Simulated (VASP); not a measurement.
Input of a VASP 6.6.1 run:

INCAR

```
SYSTEM = Ta2SiO3
PREC = Accurate
ENCUT = 520
EDIFF = 1E-6
ISMEAR = 0
SIGMA = 0.2
LREAL = .False.
LASPH = .True.
NELM = 80
ALGO = Normal
ISIF = 2
LWAVE = .False.
LCHARG = .False.
GGA = PE
NBANDS = 56
```

The input KPOINTS:

```
Automatic mesh
0
Gamma
  8 8 2
  0 0 0
```

Contents of POSCAR:

```
Ta2SiO3
1.0
   -2.9244789592     -0.0000037198      0.0000761729
    1.4620553522     -3.5397524461      3.5090940981
   -0.0003022594      7.0757578193      7.0144369951
Ta Si O
4 2 6
Direct
    0.1294875353      0.2589989996      0.3421665206
    0.6294855485      0.2589923236      0.8421652160
    0.3421310738      0.6842343838      0.1294472011
    0.8421274312      0.6842401631      0.6294487064
    0.4092439015      0.8185284974      0.4091328724
    0.9092496476      0.8185265170      0.9091335514
    0.9781059234      0.9562093233      0.1871603867
    0.4781033930      0.9562098358      0.6871609976
    0.6870663263      0.3741504447      0.4781672791
    0.1870667650      0.3741517138      0.9781634651
    0.7038836712      0.4077196536      0.2038481263
    0.2038900194      0.4077206169      0.7038469136
```

Potentials or basis: VASP PAW PBE potentials, release 64 (Ta_pv, Si, O).

Command:

```sh
$ cat potpaw_PBE.64/Ta_pv/POTCAR potpaw_PBE.64/Si/POTCAR potpaw_PBE.64/O/POTCAR > POTCAR
$ mpirun -np 1 vasp_std > vasp.out
```

Problem. Estimate the band gap on the k mesh.

Solution. Zero (bands 44 and 45 overlap by 0.12 eV).

Problem. Predict the largest force.

Solution. 0.039 eV/Å.

Problem. Predict the pressure.

Solution. 0.5 GPa.

Forces in eV/Å, atoms in the order of the input:
```
Ta   0.000  0.011 -0.032
Ta   0.000  0.010 -0.032
Ta   0.000 -0.011 -0.029
Ta   0.000 -0.011 -0.030
Si   0.000  0.001  0.008
Si   0.000  0.001  0.008
O    0.000 -0.017  0.033
O    0.000 -0.017  0.034
O    0.000  0.015  0.035
O    0.000  0.016  0.035
O    0.000  0.000 -0.016
O    0.001  0.001 -0.016
```

Caveat: spin-orbit coupling is left out, which moves the levels of the heavy elements.

Cost: the PBE single point behind this (12 atoms in its input) took 17 min of wall time on one MPI rank of Intel Xeon 8259CL. The host was shared with other jobs.
